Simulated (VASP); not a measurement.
# NbTe4 (P4cc) in VASP: single point with PBEsol

Aim: the single point of NbTe4 with PBEsol.

Everything below comes from runs of VASP 6.6.1. Logs are shortened: lines on timing, memory, paths and dates and some standing lists are left out, and cuts for length are marked.

## 1. The cell of the first run

Symmetry: P4cc, No. 103, tetragonal system. Conventional cell: a = 6.551 Å, b = 6.551 Å, c = 6.847 Å, α = 90.00°, β = 90.00°, γ = 90.00°. Te (site symmetry 1) has 2 Nb at 2.84 to 2.97 Å and 11 Te at 2.94 to 4.10 Å within 4.2 Å. Within 3.7 Å of Nb (site symmetry 4) lie 8 Te at 2.84 to 2.97 Å and 2 Nb at 3.42 Å.

## 2. Single point, PBEsol

The input, INCAR:

```
PREC = Accurate ; ENCUT = 520
EDIFF = 1E-6 ; ISMEAR = -1
SIGMA = 0.05 ; LREAL = F
LASPH = T ; NELM = 100
ALGO = Normal ; ISIF = 2
LWAVE = F ; LCHARG = F
GGA = PS ; NBANDS = 48
```

The input, KPOINTS:

```
Automatic mesh
0
Gamma
  4 4 4
```

The input, POSCAR:

```
NbTe4
1.0
    6.5510000000      0.0000000000      0.0000000000
    0.0000000000      6.5510000000      0.0000000000
    0.0000000000      0.0000000000      6.8470000000
Te Nb
8 2
Direct
    0.6722000000      0.8560000000      0.5000000000
    0.1440000000      0.6722000000      0.5000000000
    0.3278000000      0.1440000000      0.5000000000
    0.8560000000      0.3278000000      0.5000000000
    0.3278000000      0.8560000000      0.0000000000
    0.8560000000      0.6722000000      0.0000000000
    0.6722000000      0.1440000000      0.0000000000
    0.1440000000      0.3278000000      0.0000000000
    0.0000000000      0.0000000000      0.7350000000
    0.0000000000      0.0000000000      0.2350000000
```

Potentials or basis: VASP PAW PBE potentials, release 64 (Te, Nb_sv).

On the command line:

```
> cat potpaw_PBE.64/Te/POTCAR potpaw_PBE.64/Nb_sv/POTCAR > POTCAR
> mpirun -np 1 vasp_std > vasp.out
```

OUTCAR:

```text
PREC = Accurate
   ENCUT = 520
   EDIFF = 1E-6
   ISMEAR = -1
   LREAL = F
   LASPH = T
   NELM = 100
   ISIF = 2
   GGA = PS

 ion  position               nearest neighbor table
   1  0.672  0.856  0.500-   9 2.84   3 2.94  10 2.97   2 3.32   4 3.32   4 3.66   2 3.66
   2  0.144  0.672  0.500-   9 2.84   4 2.94  10 2.97   3 3.32   1 3.32   1 3.66   3 3.66
   3  0.328  0.144  0.500-   9 2.84   1 2.94  10 2.97   2 3.32   4 3.32   2 3.66   4 3.66
   4  0.856  0.328  0.500-   9 2.84   2 2.94  10 2.97   1 3.32   3 3.32   1 3.66   3 3.66
   5  0.328  0.856  0.000-  10 2.84   7 2.94   9 2.97   6 3.32   8 3.32   6 3.66   8 3.66
   6  0.856  0.672  0.000-  10 2.84   8 2.94   9 2.97   7 3.32   5 3.32   7 3.66   5 3.66
   7  0.672  0.144  0.000-  10 2.84   5 2.94   9 2.97   6 3.32   8 3.32   6 3.66   8 3.66
   8  0.144  0.328  0.000-  10 2.84   6 2.94   9 2.97   5 3.32   7 3.32   5 3.66   7 3.66
   9  0.000  0.000  0.735-   1 2.84   2 2.84   3 2.84   4 2.84   5 2.97   6 2.97   7 2.97   8 2.97

  10  0.000  0.000  0.235-   5 2.84   6 2.84   7 2.84   8 2.84   1 2.97   2 2.97   3 2.97   4 2.97

  LATTYP: Found a simple tetragonal cell.
 ALAT       =     6.5510000000
 C/A-ratio  =     1.0451839414

  Lattice vectors:

 A1 = (   6.5510000000,   0.0000000000,   0.0000000000)
 A2 = (   0.0000000000,   6.5510000000,   0.0000000000)
 A3 = (   0.0000000000,   0.0000000000,   6.8470000000)

Analysis of symmetry for initial positions (statically):
=====================================================================
 Subroutine PRICEL returns:
 Original cell was already a primitive cell.

 Routine SETGRP: Setting up the symmetry group for a
 simple tetragonal supercell.

 Subroutine GETGRP returns: Found  8 space group operations
 (whereof  4 operations were pure point group operations)
 out of a pool of 16 trial point group operations.

The static configuration has the point symmetry     .
 The point group associated with its full space group is C_4v.

Analysis of symmetry for dynamics (positions and initial velocities):
=====================================================================
 Subroutine PRICEL returns:
 Original cell was already a primitive cell.

 Routine SETGRP: Setting up the symmetry group for a
 simple tetragonal supercell.

 Subroutine GETGRP returns: Found  8 space group operations
 (whereof  4 operations were pure point group operations)
 out of a pool of 16 trial point group operations.
[... 117 lines left out ...]
   ISIF   =      2    stress and relaxation
   ISYM   =      2    0-nonsym 1-usesym 2-fastsym
   POTIM  = 0.5000    time-step for ionic-motion
   TEBEG  =    0.0;   TEEND  =   0.0 temperature during run
   PSTRESS=    0.0 pullay stress
   NELECT =      74.0000    total number of electrons
   NUPDOWN=      -1.0000    fix difference up-down
   EMIN   =  10.00;   EMAX   =-10.00  energy-range for DOS
   EFERMI =   0.00;   METHOD = LEGACY
   ISMEAR =    -1;   SIGMA  =   0.05  broadening in eV -4-tet -1-fermi 0-gaus
   EFERMI_NEDOS =   21; number of points for ismear=-14 and -15
   IALGO  =     38    algorithm
   IMIX   =      4    mixing-type and parameters
     AMIX     =   0.40;   BMIX     =  1.00
     AMIX_MAG =   1.60;   BMIX_MAG =  1.00
  volume/ion in A,a.u.               =      29.38       198.30
  Fermi-wavevector in a.u.,A,eV,Ry     =   1.033825  1.953645 14.541818  1.068793
  Thomas-Fermi vector in A             =   2.168090
   LORBIT       =      0    0 simple, 1 ext, 2 COOP (PROOUT), +10 PAW based schemes
   GGA     = PS    functional components
   LHFCALC =     F    Hartree Fock is set to
   AEXX    =    0.0000 exact exchange contribution
   IVDW    =     0    specifies the selected vdW correction
   LEPSILON=     F    determine dielectric tensor
   LRPA    =     F    only Hartree local field effects (RPA)
 non-spin polarized calculation
  energy-cutoff  :      520.00
  volume of cell :      293.84
 maximum number of plane-waves:      7956
 NGX is ok and might be reduce to    50
   NGX = 25   NGY = 25   NGZ = 25

 number of electron      74.0000010 magnetization

 Free energy of the ion-electron system (eV)
  ---------------------------------------------------
  ext. energy  EPLUGINS =         0.00000000
  ---------------------------------------------------
  free energy    TOTEN  =       -53.36636375 eV

  energy without entropy =      -53.33028348  energy(sigma->0) =      -53.34832362

 E-fermi :   7.2324     XC(G=0):  -9.7776

 val. band max:        7.2256434030   @ k =   0.5000   0.5000   0.0000
 cond. band min:       7.2827138792   @ k =   0.5000   0.2500   0.5000
 fundamental gap:      0.0570704762
 Fermi energy:         7.2323873939

 k-point     1 :       0.0000    0.0000    0.0000
  band No.  band energies     occupation
      1     -48.3251      2.00000
      2     -48.3126      2.00000
      3     -24.5551      2.00000
      4     -24.4193      2.00000
      5     -24.4193      2.00000
      6     -24.3922      2.00000
[... 907 lines left out ...]
     47       9.1901      0.00000
     48       9.1901      0.00000

------------------------ aborting loop because EDIFF is reached ----------------------------------------

  FORCE on cell =-STRESS in cart. coord.  units (eV):
  Direction    XX          YY          ZZ          XY          YZ          ZX
  --------------------------------------------------------------------------------------
  -------------------------------------------------------------------------------------
  Total       -3.5159958     -3.5159958     -3.3670148      0.0000000      0.0000000      0.0000000
  in kB      -19.1709400    -19.1709400    -18.3586219      0.0000000      0.0000000      0.0000000
  external PRESSURE =     -18.9001673 kB  Pullay stress =       0.0000000 kB

 VOLUME and BASIS-vectors are now :
 -----------------------------------------------------------------------------
  energy-cutoff  :      520.00
  volume of cell :      293.84
      direct lattice vectors                 reciprocal lattice vectors
     6.551000000  0.000000000  0.000000000     0.152648451  0.000000000  0.000000000
     0.000000000  6.551000000  0.000000000     0.000000000  0.152648451  0.000000000
     0.000000000  0.000000000  6.847000000     0.000000000  0.000000000  0.146049365

 POSITION                                       TOTAL-FORCE (eV/Angst)
 -----------------------------------------------------------------------------------
      4.40358      5.60766      3.42350         0.241882      0.083641     -0.273765
      0.94334      4.40358      3.42350        -0.083641      0.241882     -0.273765
      2.14742      0.94334      3.42350        -0.241882     -0.083641     -0.273765
      5.60766      2.14742      3.42350         0.083641     -0.241882     -0.273765
      2.14742      5.60766      0.00000        -0.241882      0.083641     -0.273765
      5.60766      4.40358      0.00000         0.083641      0.241882     -0.273765
      4.40358      0.94334      0.00000         0.241882     -0.083641     -0.273765
      0.94334      2.14742      0.00000        -0.083641     -0.241882     -0.273765
      0.00000      0.00000      5.03254        -0.000000      0.000000      1.095058
      0.00000      0.00000      1.60904        -0.000000      0.000000      1.095058
 -----------------------------------------------------------------------------------
    total drift:                               -0.000000      0.000000      0.000082

  FREE ENERGIE OF THE ION-ELECTRON SYSTEM (eV)
  ---------------------------------------------------
  free  energy   TOTEN  =       -53.3663637524 eV

  energy  without entropy=      -53.3302834833  energy(sigma->0) =      -53.34832362
```

OSZICAR:

```text
N       E                     dE             d eps       ncg     rms          rms(c)
DAV:   1     0.542801682433E+03    0.54280E+03   -0.31996E+04  1784   0.133E+03
DAV:   2    -0.292316990116E+00   -0.54309E+03   -0.52604E+03  2376   0.356E+02
DAV:   3    -0.501911342565E+02   -0.49899E+02   -0.48803E+02  2408   0.972E+01
DAV:   4    -0.547353653203E+02   -0.45442E+01   -0.45109E+01  3112   0.309E+01
DAV:   5    -0.549019652968E+02   -0.16660E+00   -0.16629E+00  2672   0.396E+00    0.198E+01
DAV:   6    -0.539708347844E+02    0.93113E+00   -0.67688E+00  2896   0.126E+01    0.125E+01
DAV:   7    -0.536225752666E+02    0.34826E+00   -0.40775E+00  2848   0.923E+00    0.582E+00
DAV:   8    -0.533668591852E+02    0.25572E+00   -0.70537E-01  2664   0.454E+00    0.242E+00
DAV:   9    -0.533708690518E+02   -0.40099E-02   -0.17433E-01  3232   0.152E+00    0.102E+00
DAV:  10    -0.533666770889E+02    0.41920E-02   -0.39174E-02  2544   0.109E+00    0.534E-01
DAV:  11    -0.533663048861E+02    0.37220E-03   -0.45337E-03  2576   0.398E-01    0.919E-02
DAV:  12    -0.533663378783E+02   -0.32992E-04   -0.26698E-04  2576   0.774E-02    0.309E-02
DAV:  13    -0.533663600458E+02   -0.22167E-04   -0.82362E-05  2480   0.367E-02    0.220E-02
DAV:  14    -0.533663635863E+02   -0.35405E-05   -0.29063E-05  2584   0.259E-02    0.150E-02
DAV:  15    -0.533663637524E+02   -0.16612E-06   -0.48157E-06  1976   0.115E-02
   1 F= -.53366364E+02 E0= -.53348324E+02  d E =-.360803E-01
```

It took 8.4 min on 1 thread of Intel Xeon Platinum 8488C (Sapphire Rapids), shared host; peak memory 0.46 GiB.

Results:

| Quantity | Value |
| --- | --- |
| Free energy | -53.3664 eV |
| Pressure | -1.9 GPa |
| Largest force | 1.095 eV/Å |
| Band gap on the k mesh | zero (bands 37 and 38 overlap by 0.50 eV) |

Forces on the atoms (eV/Å):
```
Te   0.242  0.084 -0.274
Te  -0.084  0.242 -0.274
Te  -0.242 -0.084 -0.274
Te   0.084 -0.242 -0.274
Te  -0.242  0.084 -0.274
Te   0.084  0.242 -0.274
Te   0.242 -0.084 -0.274
Te  -0.084 -0.242 -0.274
Nb   0.000  0.000  1.095
Nb   0.000  0.000  1.095
```

Levels at points of the mesh, in eV from the Fermi level:
```csv
k point,band 33,band 34,band 35,band 36,band 37,band 38,band 39,band 40,band 41,band 42
"(0.00, 0.00, 0.00)",-1.48,-1.47,-1.47,-0.54,-0.17,0.75,0.75,1.06,1.31,1.46
"(0.50, 0.00, 0.00)",-1.56,-1.40,-1.35,-1.19,-0.30,0.45,0.51,0.70,0.85,1.13
"(0.50, 0.50, 0.00)",-1.94,-1.80,-1.67,-1.67,-1.27,-0.01,0.67,1.25,1.48,1.59
"(0.00, 0.00, 0.50)",-2.27,-2.27,-0.95,-0.95,0.15,0.15,0.95,0.95,1.22,1.22
"(0.50, 0.00, 0.50)",-1.56,-1.56,-0.99,-0.99,0.28,0.28,0.43,0.43,0.45,0.45
"(0.50, 0.50, 0.50)",-1.85,-1.85,-1.85,-1.85,-0.22,-0.22,0.58,0.58,0.80,0.80
```

Caveat: the PAW data sets were made with another functional, which shifts forces and pressure a little; spin-orbit coupling is left out, which moves the levels of the heavy elements.
